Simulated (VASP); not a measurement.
# Ag3Sb (Dyscrasite): cell size against the level of theory, part 2 of 3

Which functional gives the lattice of Ag3Sb (Dyscrasite) as experiment finds it, and is a dearer one worth its cost? LASPH is on for some levels and off for others; the table marks which. The start is a cell from a database of measured crystal structures.

VASP 6.6.1, plane waves and PAW; the level of theory is named at each step.

Still holding for the runs below: The k-mesh is coarse for a metal.

So far. Step 2 (Relaxation with PBEsol): It ends with a largest force of 0.009 eV/Å and a pressure of 0.04 GPa. The volume lies -0.6 % from that of the database's start, which holds the thermal and zero-point expansion of its experiment. The conventional cell has a = 3.085, b = 4.769 and c = 5.113 Å.

## Step 3: Relaxation with LDA

This step: LDA; plane waves and PAW (Ag, Sb) (VASP 6.6.1).

LDA, the lowest rung, knows the local density alone.

Input file INCAR:

```
SYSTEM = Ag3Sb
PREC = Accurate
ENCUT = 520
EDIFF = 1E-06
NELM = 100
ISMEAR = -1
SIGMA = 0.05
LREAL = .FALSE.
ALGO = Normal
GGA = CA
NBANDS = 25
LORBIT = 11
LWAVE = .FALSE.
LCHARG = .FALSE.
KPAR = 2
IBRION = 2
NSW = 60
ISIF = 3
EDIFFG = -0.01
```

Input file POSCAR:

```
Ag3Sb
1.0
    3.0080000000      0.0000000000      0.0000000000
    0.0000000000      4.8280000000      0.0000000000
    0.0000000000      0.0000000000      5.2140000000
Ag Sb
3 1
Direct
    0.5000000000      0.0000000000      0.5000000000
    0.0000000000      0.5000000000      0.6480800000
    0.5000000000      0.5000000000      0.1601600000
    0.0000000000      0.0000000000      0.9751200000
```

Input file KPOINTS:

```
Automatic mesh
0
Gamma
6 4 4
0 0 0
```

The projector-augmented-wave data sets are Ag and Sb (PBE family, release 64).

Launch:

```
> mpirun -np 2 vasp_std
```

The program printed:

```text
[banner, memory and clock lines left out]
running    2 mpi-ranks, on    1 nodes
 distrk:  each k-point on    1 cores,    2 groups
 distr:  one band on    1 cores,    1 groups

 POSCAR found type information on POSCAR AgSb
 POSCAR found :  2 types and       4 ions
 [... a notice as in an earlier step ...]

 LDA part: xc-table for (Slater(with rela. corr.)+CA(PZ))
 , standard interpolation
 POSCAR, INCAR and KPOINTS ok, starting setup
 FFT: planning ... GRIDC
 FFT: planning ... GRID_SOFT
 FFT: planning ... GRID
 WAVECAR not read
 entering main loop
       N       E                     dE             d eps       ncg     rms          rms(c)
DAV:   1     0.225880057632E+03    0.22588E+03   -0.18288E+04  1800   0.142E+03
DAV:   2    -0.115990256762E+02   -0.23748E+03   -0.23047E+03  1937   0.309E+02
DAV:   3    -0.172464932871E+02   -0.56475E+01   -0.55847E+01  2106   0.512E+01
DAV:   4    -0.172824692450E+02   -0.35976E-01   -0.35939E-01  1939   0.398E+00
DAV:   5    -0.172828093303E+02   -0.34009E-03   -0.34006E-03  2151   0.434E-01    0.982E+00
DAV:   6    -0.159091156914E+02    0.13737E+01   -0.61111E+00  1925   0.226E+01    0.601E+00
DAV:   7    -0.158718537406E+02    0.37262E-01   -0.18029E-01  1874   0.325E+00    0.346E+00
DAV:   8    -0.158538281480E+02    0.18026E-01   -0.31059E-02  1915   0.782E-01    0.245E-01
DAV:   9    -0.158525323620E+02    0.12958E-02   -0.37034E-03  1852   0.453E-01    0.156E-01
DAV:  10    -0.158524430297E+02    0.89332E-04   -0.55712E-04  1985   0.168E-01    0.472E-02
DAV:  11    -0.158524390690E+02    0.39607E-05   -0.24688E-05  2015   0.615E-02    0.152E-02
DAV:  12    -0.158524384263E+02    0.64271E-06   -0.51461E-06  1814   0.157E-02
   1 F= -.15852438E+02 E0= -.15844904E+02  d E =-.158524E+02
 curvature:   0.00 expect dE= 0.000E+00 dE for cont linesearch  0.000E+00
 trial: gam= 0.00000 g(F)=  0.130E-01 g(S)=  0.101E+00 ort = 0.000E+00 (trialstep = 0.100E+01)
 search vector abs. value=  0.114E+00
 bond charge predicted
       N       E                     dE             d eps       ncg     rms          rms(c)
DAV:   1    -0.175254268019E+02   -0.16730E+01   -0.29471E+01  1813   0.464E+01    0.834E+00
DAV:   2    -0.159689232600E+02    0.15565E+01   -0.65687E+00  1846   0.241E+01    0.232E+00
DAV:   3    -0.159128712207E+02    0.56052E-01   -0.16004E-01  1845   0.309E+00    0.134E+00
DAV:   4    -0.158949368290E+02    0.17934E-01   -0.48012E-02  1910   0.114E+00    0.385E-01
DAV:   5    -0.158941014740E+02    0.83536E-03   -0.31105E-03  1865   0.562E-01    0.287E-01
DAV:   6    -0.158940110691E+02    0.90405E-04   -0.70179E-04  1988   0.244E-01    0.103E-01
DAV:   7    -0.158940236282E+02   -0.12559E-04   -0.91357E-05  1987   0.111E-01    0.262E-02
DAV:   8    -0.158940236763E+02   -0.48030E-07   -0.18575E-05  1906   0.324E-02    0.641E-03
DAV:   9    -0.158940236435E+02    0.32766E-07   -0.21975E-06  1570   0.117E-02
   2 F= -.15894024E+02 E0= -.15887066E+02  d E =-.415852E-01
[... from here on, the cycles between the ionic steps are left out ...]
   3 F= -.15898349E+02 E0= -.15891061E+02  d E =-.459103E-01
   4 F= -.15916877E+02 E0= -.15909695E+02  d E =-.185280E-01
   5 F= -.15923116E+02 E0= -.15915664E+02  d E =-.247669E-01
   6 F= -.15923242E+02 E0= -.15915801E+02  d E =-.248936E-01
   7 F= -.15923296E+02 E0= -.15915867E+02  d E =-.537953E-04
   8 F= -.15923721E+02 E0= -.15916290E+02  d E =-.479081E-03
   9 F= -.15923721E+02 E0= -.15916289E+02  d E =-.478680E-03
  10 F= -.15923812E+02 E0= -.15916420E+02  d E =-.914008E-04
  11 F= -.15923967E+02 E0= -.15916687E+02  d E =-.246264E-03
  12 F= -.15923976E+02 E0= -.15916745E+02  d E =-.254938E-03
  13 F= -.15924050E+02 E0= -.15916822E+02  d E =-.745149E-04
  14 F= -.15924072E+02 E0= -.15916845E+02  d E =-.960531E-04
  15 F= -.15924079E+02 E0= -.15916841E+02  d E =-.717303E-05
 trial-energy change:   -0.000007  1 .order   -0.000006   -0.000097    0.000085
 step:   0.7200(harm=  0.7200)  dis= 0.00122  next Energy=   -15.924098 (dE=-0.259E-04)
 bond charge predicted
       N       E                     dE             d eps       ncg     rms          rms(c)
DAV:   1    -0.159243824073E+02   -0.30256E-03   -0.13865E-02  1805   0.816E-01    0.115E-01
DAV:   2    -0.159241112201E+02    0.27119E-03   -0.11657E-03  1876   0.328E-01    0.380E-02
DAV:   3    -0.159241013949E+02    0.98253E-05   -0.29271E-05  1913   0.355E-02    0.239E-02
DAV:   4    -0.159240975012E+02    0.38937E-05   -0.84189E-06  1778   0.151E-02    0.548E-03
DAV:   5    -0.159240973501E+02    0.15102E-06   -0.63636E-07  1035   0.781E-03
  16 F= -.15924097E+02 E0= -.15916864E+02  d E =-.253503E-04
 curvature:  -0.88 expect dE=-0.349E-05 dE for cont linesearch -0.176E-06
 trial: gam=-0.04667 g(F)=  0.486E-06 g(S)=  0.349E-05 ort = 0.593E-05 (trialstep = 0.123E+01)
 search vector abs. value=  0.381E-05
 reached required accuracy - stopping structural energy minimisation
```

It took 84 s on 2 MPI ranks of Intel Xeon 6975P-C (Granite Rapids), shared host; peak memory 0.38 GiB.

Parts of OUTCAR (step 3):

```text
The static configuration has the point symmetry C_2v.

 Found     36 irreducible k-points:

   NELECT =      38.0000    total number of electrons

 E-fermi :   9.1960

 k-point     1 :       0.0000    0.0000    0.0000
  band No.  band energies     occupation
    ...
     15       5.8756      2.00000
     16       5.9092      2.00000
     17       6.0938      2.00000
     18       6.4074      2.00000
     19       7.3054      2.00000
     20       9.6846      0.00011
     21      12.9599      0.00000
     22      13.5881      0.00000
     23      13.7640      0.00000
     24      15.8961      0.00000
    ...

 k-point     2 :       0.1667    0.0000    0.0000
  band No.  band energies     occupation
    ...
     15       5.4054      2.00000
     16       5.4240      2.00000
     17       6.8525      2.00000
     18       7.3150      2.00000
     19       7.5400      2.00000
     20      10.0119      0.00000
     21      10.3630      0.00000
     22      14.2745      0.00000
     23      14.3269      0.00000
     24      16.1793      0.00000
    ...

  Total       -0.0004524     -0.0130084      0.0109527      0.0000000      0.0000000      0.0000000
  in kB       -0.0099374     -0.2857349      0.2405819      0.0000000      0.0000000      0.0000000
  external PRESSURE =      -0.0183635 kB  Pullay stress =       0.0000000 kB

  energy-cutoff  :      520.00
  volume of cell :       72.94
      direct lattice vectors                 reciprocal lattice vectors
     3.068835510  0.000000000  0.000000000     0.325856501  0.000000000  0.000000000
     0.000000000  4.701847587  0.000000000     0.000000000  0.212682351  0.000000000
     0.000000000  0.000000000  5.055086961     0.000000000  0.000000000  0.197820534

 POSITION                                       TOTAL-FORCE (eV/Angst)
 -----------------------------------------------------------------------------------
      1.53442      0.00000      2.49301         0.000000      0.000000      0.000243
      0.00000      2.35092      3.24199         0.000000      0.000000     -0.002652
      1.53442      2.35092      0.82793         0.000000      0.000000      0.001413
      0.00000      0.00000      4.97967         0.000000      0.000000      0.000996
 -----------------------------------------------------------------------------------
    total drift:                                0.000000     -0.000000      0.000556

  FREE ENERGIE OF THE ION-ELECTRON SYSTEM (eV)
  ---------------------------------------------------
  free  energy   TOTEN  =       -15.9240973501 eV

  energy  without entropy=      -15.9096314751  energy(sigma->0) =      -15.91686441

 total charge
# of ion       s       p       d       tot
------------------------------------------
    1        0.399   0.330   9.169   9.899
    2        0.408   0.315   9.149   9.872
    3        0.411   0.321   9.163   9.895
    4        1.227   1.143   0.058   2.428
--------------------------------------------------
tot          2.446   2.109  27.539  32.094

[... 8 parts as in an earlier step ...]

[... 5 further parts left out ...]
```

CONTCAR:

```
Ag3Sb
   1.00000000000000
     3.0688355100866693    0.0000000000000000    0.0000000000000000
     0.0000000000000000    4.7018475870499321    0.0000000000000000
     0.0000000000000000    0.0000000000000000    5.0550869609237488
  Ag              Sb
     3     1
Direct
     0.5000000000000000    0.0000000000000000    0.4931677559847737
     0.0000000000000000    0.5000000000000000    0.6413313363669488
     0.5000000000000000    0.5000000000000000    0.1637808251233989
     0.0000000000000000    0.0000000000000000    0.9850800825248732
```

The PAW data sets were made with PBE, though LDA sets exist; this is a small mismatch.

The steps of the relaxation:

```csv
step,energy less that of the first step (eV),largest force (eV/Å),pressure (GPa),volume (Å³)
1,0.0000,0.2878,-3.29,75.72
2,-0.0416,0.2790,2.36,71.53
3,-0.0459,0.2853,0.93,72.46
4,-0.0644,0.1384,0.60,72.57
5,-0.0707,0.0485,0.44,72.68
6,-0.0708,0.0279,0.44,72.67
7,-0.0709,0.0210,-0.44,73.28
8,-0.0713,0.0212,-0.04,72.98
9,-0.0713,0.0217,-0.02,72.97
10,-0.0714,0.0174,-0.01,72.97
11,-0.0715,0.0201,0.01,72.95
12,-0.0715,0.0239,0.02,72.94
13,-0.0716,0.0149,-0.04,72.98
14,-0.0716,0.0062,-0.09,73.01
15,-0.0716,0.0041,0.10,72.88
16,-0.0717,0.0027,0.00,72.94
```

```csv
"conventional cell, symmetrised",before,after,change
a (Å),3.008,3.069,+2.0 %
b (Å),4.828,4.702,-2.6 %
c (Å),5.214,5.055,-3.0 %
volume (Å³/atom),18.93,18.24,-3.7 %
```

The atoms that moved most (Å, as changes of fractional coordinates times the final cell):

```csv
atom,dx,dy,dz,length
Sb4,0.000,0.000,0.050,0.050
Ag1,0.000,0.000,-0.035,0.035
Ag2,0.000,0.000,-0.034,0.034
Ag3,0.000,0.000,0.018,0.018
```

The relaxed structure:

```cif
data_structure
_symmetry_space_group_name_H-M 'P 1'
_symmetry_Int_Tables_number 1
_cell_length_a 3.0688
_cell_length_b 4.7018
_cell_length_c 5.0551
_cell_angle_alpha 90.000
_cell_angle_beta 90.000
_cell_angle_gamma 90.000
_cell_volume 72.94
loop_
_atom_site_label
_atom_site_type_symbol
_atom_site_fract_x
_atom_site_fract_y
_atom_site_fract_z
_atom_site_occupancy
Ag1 Ag 0.50000 0.00000 0.49317 1
Ag2 Ag 0.00000 0.50000 0.64133 1
Ag3 Ag 0.50000 0.50000 0.16378 1
Sb4 Sb 0.00000 0.00000 0.98508 1
```

This step gave:

```
free energy (TOTEN)             : -15.92 eV
energy at zero smearing         : -15.92 eV
Fermi energy                    : 9.196 eV
pressure                        : -0.001836 GPa
SCF cycles over all ionic steps : 96
```

It ends at 18.24 Å³/atom, -3.7 % from the start, with 0.00 GPa left. The conventional cell has a = 3.069, b = 4.702 and c = 5.055 Å.

## Step 4: Relaxation with PBE

This step: PBE; plane waves and PAW (Ag, Sb) (VASP 6.6.1).

PBE, the usual starting point, adds the gradient of the density.

Edit INCAR of step 3 so:

```diff
@@ -9,3 +9,3 @@
 ALGO = Normal
-GGA = CA
+GGA = PE
 NBANDS = 25
```

POSCAR is that of step 3.

KPOINTS is that of step 3.

Launch:

```
> mpirun -np 2 vasp_std
```

The program printed:

```text
[banner, memory and clock lines left out]
running    2 mpi-ranks, on    1 nodes
[...]
LDA part: xc-table for (Slater+PW92), standard interpolation
 POSCAR, INCAR and KPOINTS ok, starting setup
[...]
entering main loop
       N       E                     dE             d eps       ncg     rms          rms(c)
DAV:   1     0.229118625026E+03    0.22912E+03   -0.18379E+04  1800   0.142E+03
DAV:   2    -0.725329939526E+01   -0.23637E+03   -0.22957E+03  1939   0.310E+02
DAV:   3    -0.127220696242E+02   -0.54688E+01   -0.54078E+01  2098   0.506E+01
DAV:   4    -0.127549943808E+02   -0.32925E-01   -0.32898E-01  1931   0.386E+00
[...]
DAV:  11    -0.119074016031E+02   -0.43337E-05   -0.10592E-05  2021   0.348E-02    0.102E-02
DAV:  12    -0.119074034358E+02   -0.18327E-05   -0.20708E-06  1366   0.137E-02    0.254E-03
DAV:  13    -0.119074035369E+02   -0.10106E-06   -0.31402E-07   967   0.488E-03
   1 F= -.11907404E+02 E0= -.11899992E+02  d E =-.119074E+02
[... from here on, the cycles between the ionic steps are left out ...]
   2 F= -.11986395E+02 E0= -.11979707E+02  d E =-.789916E-01
   3 F= -.12004362E+02 E0= -.11997760E+02  d E =-.969583E-01
   4 F= -.12009771E+02 E0= -.12002907E+02  d E =-.540894E-02
   5 F= -.12015353E+02 E0= -.12007897E+02  d E =-.109913E-01
   6 F= -.12015359E+02 E0= -.12007915E+02  d E =-.109970E-01
   7 F= -.12015434E+02 E0= -.12007985E+02  d E =-.747983E-04
   8 F= -.12015522E+02 E0= -.12008077E+02  d E =-.163594E-03
[...]
reached required accuracy - stopping structural energy minimisation
```

Run time: 55 s. Hardware: 2 MPI ranks; peak memory 0.43 GiB; 1.8 min of CPU time.

From OUTCAR (step 4):

```text
  Total       -0.0127999      0.0236487      0.0097153      0.0000000      0.0000000      0.0000000
  in kB       -0.2545280      0.4702576      0.1931908      0.0000000      0.0000000      0.0000000
  external PRESSURE =       0.1363068 kB  Pullay stress =       0.0000000 kB

 POSITION                                       TOTAL-FORCE (eV/Angst)
 -----------------------------------------------------------------------------------
      1.56365      0.00000      2.59331         0.000000      0.000000     -0.001772
      0.00000      2.44306      3.39022         0.000000      0.000000     -0.007864
      1.56365      2.44306      0.87474         0.000000      0.000000      0.005087
      0.00000      0.00000      5.18161         0.000000      0.000000      0.004548
 -----------------------------------------------------------------------------------
    total drift:                                0.000000      0.000000      0.000383

  FREE ENERGIE OF THE ION-ELECTRON SYSTEM (eV)
  ---------------------------------------------------
  free  energy   TOTEN  =       -12.0155223799 eV

  energy  without entropy=      -12.0006318513  energy(sigma->0) =      -12.00807712

[... 2 parts as in an earlier step ...]

[... 2 further parts left out ...]
[key lines of the parts left out:]
E-fermi :   8.1511
```

Step by step:

```csv
step,energy less that of the first step (eV),largest force (eV/Å),pressure (GPa),volume (Å³)
1,0.0000,0.3951,5.79,75.72
2,-0.0790,0.1344,-2.44,83.47
3,-0.0970,0.1769,-0.23,80.95
4,-0.1024,0.1296,-0.14,80.78
5,-0.1079,0.0100,0.21,80.33
6,-0.1080,0.0130,0.21,80.35
7,-0.1080,0.0055,-0.16,80.75
8,-0.1081,0.0079,0.01,80.57
```

```csv
"conventional cell, symmetrised",before,after,change
a (Å),3.008,3.127,+4.0 %
b (Å),4.828,4.886,+1.2 %
c (Å),5.214,5.273,+1.1 %
volume (Å³/atom),18.93,20.14,+6.4 %
```

The atoms that moved most (Å, as changes of fractional coordinates times the final cell):

```csv
atom,dx,dy,dz,length
Ag1,0.000,0.000,-0.043,0.043
Sb4,0.000,0.000,0.040,0.040
Ag3,0.000,0.000,0.030,0.030
Ag2,0.000,0.000,-0.027,0.027
```

The relaxed structure:

```cif
data_structure
_symmetry_space_group_name_H-M 'P 1'
_symmetry_Int_Tables_number 1
_cell_length_a 3.1273
_cell_length_b 4.8861
_cell_length_c 5.2729
_cell_angle_alpha 90.000
_cell_angle_beta 90.000
_cell_angle_gamma 90.000
_cell_volume 80.57
loop_
_atom_site_label
_atom_site_type_symbol
_atom_site_fract_x
_atom_site_fract_y
_atom_site_fract_z
_atom_site_occupancy
Ag1 Ag 0.50000 0.00000 0.49182 1
Ag2 Ag 0.00000 0.50000 0.64295 1
Ag3 Ag 0.50000 0.50000 0.16589 1
Sb4 Sb 0.00000 0.00000 0.98269 1
```

It ends at 20.14 Å³/atom, +6.4 % from the start, with 0.01 GPa left. The conventional cell has a = 3.127, b = 4.886 and c = 5.273 Å.

(Continued in part 3 of 3.)

[Lines on the potential files, build, host, timing and source positions are cut from VASP's logs without a mark.]

[Logs are printed without paths, hosts, clocks, repeated set-up lines and the standing remarks that a program may print on its own settings, such as how far it seeks lower states.]

[Hosts, paths, dates, database ids (printed as entryN), source tags and the programs' standing remarks are cut or masked in the printed files.]

[A measured line is paired with the nearest computed mode of its activity, which favours agreement.]

[In band tables of VASP the shares of atoms and orbitals are scaled to a sum of 1 inside the atoms' spheres.]
